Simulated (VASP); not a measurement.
# TcB2 (P6_3/mmc) in VASP: further runs, part 3 of 3

VASP 6.6.1. The steps go on from the part before.

### 6 Relaxation of cell and atoms, PBEsol+D4, target pressure 6 GPa, at which the enthalpy is minimised

This run uses another cell than the first one, of 8.97 Å³/atom, 1.027 times its volume.

The input, INCAR:

```
SYSTEM = TcB2
ALGO = Normal
EDIFF = 1E-6
EDIFFG = -0.03
ENCUT = 600
GGA = PS
IBRION = 2
ISIF = 3
ISMEAR = -1
IVDW = 13
LASPH = .TRUE.
LCHARG = .FALSE.
LREAL = .FALSE.
LWAVE = .FALSE.
NELM = 60
NSW = 80
PREC = Accurate
PSTRESS = 60.0
SIGMA = 0.1
```

The input, KPOINTS:

```
k-points
0
G
  10 10 4
  0 0 0
```

The input, POSCAR:

```
TcB2
1.0
    2.8907181400      0.0000000000      0.0000000000
   -1.4453590700      2.5034353400      0.0000000000
    0.0000000000      0.0000000000      7.4353128900
Tc B
2 4
Direct
    0.3333333333      0.6666666667      0.2500000000
    0.6666666667      0.3333333333      0.7500000000
    0.3333333333      0.6666666667      0.9520462600
    0.6666666667      0.3333333333      0.0479537400
    0.6666666667      0.3333333333      0.4520462600
    0.3333333333      0.6666666667      0.5479537400
```

Potentials or basis: VASP PAW PBE potentials, release 64 (Tc_pv, B).

Command:

```console
> cat potpaw_PBE.64/Tc_pv/POTCAR potpaw_PBE.64/B/POTCAR > POTCAR
> mpirun -np 1 vasp_std > vasp.out
```

OUTCAR:

```text
SYSTEM = TcB2
   EDIFF = 1E-6
   EDIFFG = -0.03
   ENCUT = 600
   GGA = PS
   IBRION = 2
   ISIF = 3
   ISMEAR = -1
   IVDW = 13
   LASPH = .TRUE.
   LREAL = .FALSE.
   NELM = 60
   NSW = 80
   PREC = Accurate
   PSTRESS = 60.0

 ion  position               nearest neighbor table
   1  0.333  0.667  0.250-   3 2.22   6 2.22   4 2.25   5 2.25   4 2.25   5 2.25   5 2.25   4 2.25

   2  0.667  0.333  0.750-   4 2.22   5 2.22   3 2.25   6 2.25   3 2.25   6 2.25   3 2.25   6 2.25

   3  0.333  0.667  0.952-   4 1.81   4 1.81   4 1.81   1 2.22   2 2.25   2 2.25   2 2.25
   4  0.667  0.333  0.048-   3 1.81   3 1.81   3 1.81   2 2.22   1 2.25   1 2.25   1 2.25
   5  0.667  0.333  0.452-   6 1.81   6 1.81   6 1.81   2 2.22   1 2.25   1 2.25   1 2.25
   6  0.333  0.667  0.548-   5 1.81   5 1.81   5 1.81   1 2.22   2 2.25   2 2.25   2 2.25

  LATTYP: Found a hexagonal cell.
 ALAT       =     2.8907181400
 C/A-ratio  =     2.5721334734

  Lattice vectors:

 A1 = (   2.8907181400,   0.0000000000,   0.0000000000)
 A2 = (  -1.4453590700,   2.5034353400,   0.0000000000)
 A3 = (   0.0000000000,   0.0000000000,   7.4353128900)

Analysis of symmetry for initial positions (statically):
=====================================================================
 Subroutine PRICEL returns:
 Original cell was already a primitive cell.

 Routine SETGRP: Setting up the symmetry group for a
 hexagonal supercell.

 Subroutine GETGRP returns: Found 24 space group operations
 (whereof 12 operations were pure point group operations)
 out of a pool of 24 trial point group operations.

The static configuration has the point symmetry D_3d.
 The point group associated with its full space group is D_6h.

Analysis of symmetry for dynamics (positions and initial velocities):
=====================================================================
 Subroutine PRICEL returns:
 Original cell was already a primitive cell.

 Routine SETGRP: Setting up the symmetry group for a
 hexagonal supercell.

 Subroutine GETGRP returns: Found 24 space group operations
 (whereof 12 operations were pure point group operations)
 out of a pool of 24 trial point group operations.

The dynamic configuration has the point symmetry D_3d.
 The point group associated with its full space group is D_6h.
[... 109 lines left out ...]
   EDIFFG = -.3E-01   stopping-criterion for IOM
   NSW    =     80    number of steps for IOM
   IBRION =      2    ionic relax: 0-MD 1-quasi-New 2-CG
   NFREE  =      1    steps in history (QN), initial steepest desc. (CG)
   ISIF   =      3    stress and relaxation
   ISYM   =      2    0-nonsym 1-usesym 2-fastsym
   POTIM  = 0.5000    time-step for ionic-motion
   TEBEG  =    0.0;   TEEND  =   0.0 temperature during run
   PSTRESS=   60.0 pullay stress
   NELECT =      38.0000    total number of electrons
   NUPDOWN=      -1.0000    fix difference up-down
   EMIN   =  10.00;   EMAX   =-10.00  energy-range for DOS
   EFERMI =   0.00;   METHOD = LEGACY
   ISMEAR =    -1;   SIGMA  =   0.10  broadening in eV -4-tet -1-fermi 0-gaus
   EFERMI_NEDOS =   21; number of points for ismear=-14 and -15
   IALGO  =     38    algorithm
   IMIX   =      4    mixing-type and parameters
     AMIX     =   0.40;   BMIX     =  1.00
     AMIX_MAG =   1.60;   BMIX_MAG =  1.00
  volume/ion in A,a.u.               =       8.97        60.52
  Fermi-wavevector in a.u.,A,eV,Ry     =   1.457882  2.754997 28.918076  2.125419
  Thomas-Fermi vector in A             =   2.574631
   LORBIT       =      0    0 simple, 1 ext, 2 COOP (PROOUT), +10 PAW based schemes
   GGA     = PS    functional components
   LHFCALC =     F    Hartree Fock is set to
   AEXX    =    0.0000 exact exchange contribution
   IVDW    =    13    specifies the selected vdW correction
   LEPSILON=     F    determine dielectric tensor
   LRPA    =     F    only Hartree local field effects (RPA)
 conjugate gradient relaxation of ions
 non-spin polarized calculation
  energy-cutoff  :      600.00
  volume of cell :       53.81
 maximum number of plane-waves:      1808
 NGX is ok and might be reduce to    24
   NGX = 11   NGY = 11   NGZ = 29

--------------------------------------- Ionic step        1  -------------------------------------------

 number of electron      38.0000000 magnetization

 Free energy of the ion-electron system (eV)
  ---------------------------------------------------
  ext. energy  EPLUGINS =         0.00000000
  ---------------------------------------------------
  free energy    TOTEN  =       -53.61506639 eV

  energy without entropy =      -53.56361758  energy(sigma->0) =      -53.58934198

------------------------ aborting loop because EDIFF is reached ----------------------------------------

  DFT-D4 for vdW energy calculation

  Edisp (eV):   -1.43672
[... 221 lines left out ...]
--------------------------------------- Ionic step        6  -------------------------------------------

 number of electron      38.0000000 magnetization

 Free energy of the ion-electron system (eV)
  ---------------------------------------------------
  ext. energy  EPLUGINS =         0.00000000
  ---------------------------------------------------
  free energy    TOTEN  =       -53.57350649 eV

  energy without entropy =      -53.52512716  energy(sigma->0) =      -53.54931683

 E-fermi :  10.7630     XC(G=0): -13.4973

 val. band max:       10.7100213810   @ k =   0.3000   0.1000   0.2500
 cond. band min:      10.7781279567   @ k =   0.0000   0.0000   0.0000
 fundamental gap:      0.0681065756
 Fermi energy:        10.7629746982

 k-point     1 :       0.0000    0.0000    0.0000
  band No.  band energies     occupation
      1     -28.3946      2.00000
      2     -28.3560      2.00000
      3     -27.7952      2.00000
      4     -27.7952      2.00000
      5     -27.7928      2.00000
      6     -27.7928      2.00000
[... 613 lines left out ...]
     22      13.8211      0.00000
     23      14.5349      0.00000

 [... further k-points ...]

------------------------ aborting loop because EDIFF is reached ----------------------------------------

  DFT-D4 for vdW energy calculation

  Edisp (eV):   -1.50037
[... 33 lines left out ...]
  energy  without entropy=      -55.0255014531  energy(sigma->0) =      -55.04969112

  enthalpy is  TOTEN    =       -53.1463136966 eV   P V=        1.9275670868

 reached required accuracy - stopping structural energy minimisation
```

CONTCAR:

```text
TcB2
   1.00000000000000
     2.8430270470972614    0.0000000000000000    0.0000000000000000
    -1.4215135235486307    2.4621336421119477   -0.0000000000000000
     0.0000000000000000   -0.0000000000000000    7.3531973237206714
  Tc              B
     2     4
Direct
     0.3333333332999970    0.6666666667000030    0.2500000000000000
     0.6666666667000030    0.3333333332999970    0.7500000000000000
     0.3333333332999970    0.6666666667000030    0.9514749382445775
     0.6666666667000030    0.3333333332999970    0.0485250617554225
     0.6666666667000030    0.3333333332999970    0.4514749382445775
     0.3333333332999970    0.6666666667000030    0.5485250617554225

  0.00000000E+00  0.00000000E+00  0.00000000E+00
  0.00000000E+00  0.00000000E+00  0.00000000E+00
  0.00000000E+00  0.00000000E+00  0.00000000E+00
  0.00000000E+00  0.00000000E+00  0.00000000E+00
  0.00000000E+00  0.00000000E+00  0.00000000E+00
  0.00000000E+00  0.00000000E+00  0.00000000E+00
```

It took 2.8 min on 1 thread of Intel Xeon Platinum 8488C (Sapphire Rapids), shared host; peak memory 0.22 GiB.

Results:

```
Free energy                                            : -55.0739 eV
Relaxed volume                                         : 8.58 Å³/atom
Relaxed cell                                           : a = 2.843 Å, b = 2.843 Å, c = 7.353 Å, α = 90.00°, β = 90.00°, γ = 120.00°
Space group after relaxing (to 0.05 Å)                 : P6_3/mmc (No. 194)
Energy change on relaxing (the enthalpy is what falls) : -3.7 meV/atom
Ionic steps                                            : 6
Pressure after relaxing                                : 6.0 GPa
Largest force after relaxing                           : 0.018 eV/Å
Band gap on the k mesh                                 : zero (band 19 reaches 12.51 eV, above the bottom of band 20 at 9.71 eV)
Dispersion energy per atom                             : -0.250 eV
```

Forces on the atoms (eV/Å):
```
Tc   0.000  0.000  0.000
Tc   0.000  0.000  0.000
B    0.000  0.000 -0.018
B    0.000  0.000  0.018
B    0.000  0.000 -0.018
B    0.000  0.000  0.018
```

The path:
```csv
step,energy change (eV),largest force (eV/Å),pressure (GPa),volume (Å³)
1,0.0000,0.1032,-8.39,53.81
2,0.4777,0.0689,38.34,47.78
3,-0.0230,0.1049,5.65,51.59
4,-0.0213,0.1051,5.99,51.55
5,-0.0174,0.0490,6.08,51.41
6,-0.0221,0.0179,6.03,51.47
```

Final structure:
```xyz
6
Lattice="2.8430 0.0000 0.0000 -1.4215 2.4621 0.0000 0.0000 0.0000 7.3532" Properties=species:S:1:pos:R:3 pbc="T T T"
Tc    0.0000    1.6414    1.8383
Tc    1.4215    0.8207    5.5149
B     0.0000    1.6414    6.9964
B     1.4215    0.8207    0.3568
B     1.4215    0.8207    3.3198
B     0.0000    1.6414    4.0334
```

Caveat: the cell is relaxed towards a set pressure, so the enthalpy falls and the energy may rise; the PAW data sets were made with another functional, which shifts forces and pressure a little; pairwise dispersion overbinds metals, which lowers pressure and volume.

### 7 The runs side by side

```tsv
task	cell	cutoff (eV)	gap on the mesh (eV)	pressure (GPa)	largest force (eV/Å)
single point	a = 2.863, b = 2.863, c = 7.385 Å, angles 90.0, 90.0, 120.0°, 6 atoms	520	none	-0.2	0.01
relaxation of cell and atoms	relaxed from a = 2.891, b = 2.891, c = 7.435 Å, angles 90.0, 90.0, 120.0°, 6 atoms	600	none	0.1	0.02
relaxation of cell and atoms	relaxed to 2 GPa from a = 2.891, b = 2.891, c = 7.435 Å, angles 90.0, 90.0, 120.0°, 6 atoms	600	none	2.1	0.02
relaxation of cell and atoms	relaxed to 4 GPa from a = 2.891, b = 2.891, c = 7.435 Å, angles 90.0, 90.0, 120.0°, 6 atoms	600	none	4.1	0.02
relaxation of cell and atoms	relaxed to 6 GPa from a = 2.891, b = 2.891, c = 7.435 Å, angles 90.0, 90.0, 120.0°, 6 atoms	600	none	6.0	0.02
```

Alike in all rows: level PBEsol+D4; potentials or basis VASP PAW PBE potentials, release 64 (Tc_pv, B); no spin polarisation; k mesh 10 × 10 × 4; smearing fermi-dirac 0.1 eV.

Caveats: the PAW data sets were made with another functional, which shifts forces and pressure a little; pairwise dispersion overbinds metals, which lowers pressure and volume; the cell is relaxed towards a set pressure, so the enthalpy falls and the energy may rise (some runs).

Total energies depend on the potentials used, so only differences within one code and one set of settings carry meaning.
